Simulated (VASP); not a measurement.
CeO2 (fluorite): the bulk modulus from VASP (plane waves, PAW) at several levels of theory. Static lattice, third-order Birch-Murnaghan fit over five volumes.  The measured value holds thermal and zero-point effects that the static calculation lacks.

```tsv
level	bulk modulus (GPa)	error against measurement
LDA	203	-7.5 %
PBE	173	-21.4 %
PBEsol	192	-12.8 %
RPBE	160	-27.5 %
AM05	187	-15.1 %
PBE-D3(BJ)	180	-18.1 %
PBE-D4	180	-18.1 %
optB88-vdW	178	-19.1 %
rev-vdW-DF2	181	-17.6 %
revTPSS	185	-16.0 %
SCAN	197	-10.2 %
r2SCAN	191	-13.2 %
r2SCAN+rVV10	195	-11.3 %
```

Measured: 220 GPa (as given by High Pressure Brillouin Spectroscopy and X-ray Diffraction of Cerium Dioxide, PMC8269805). Measured bulk moduli of CeO2 scatter widely between techniques (Brillouin scattering, X-ray compression) and samples, so the size of each error depends on the reference chosen.

The cell of the LDA run:

```
CeO2
1.0
    0.00000     2.68243     2.68243
    2.68243     0.00000     2.68243
    2.68243     2.68243     0.00000
Ce O
1 2
Cartesian
  0.00000   0.00000   0.00000
  1.34122   1.34122   1.34122
  4.02365   4.02365   4.02365
```

Only levels that ran to the end are used. Left out are those held back, those with too coarse a band path, GW runs whose mesh misses a band edge, hybrids' fits of cells that aren't cubic and levels without matching references; a question may draw on a part of the rest.

The compound is CeO2 in the fluorite structure.
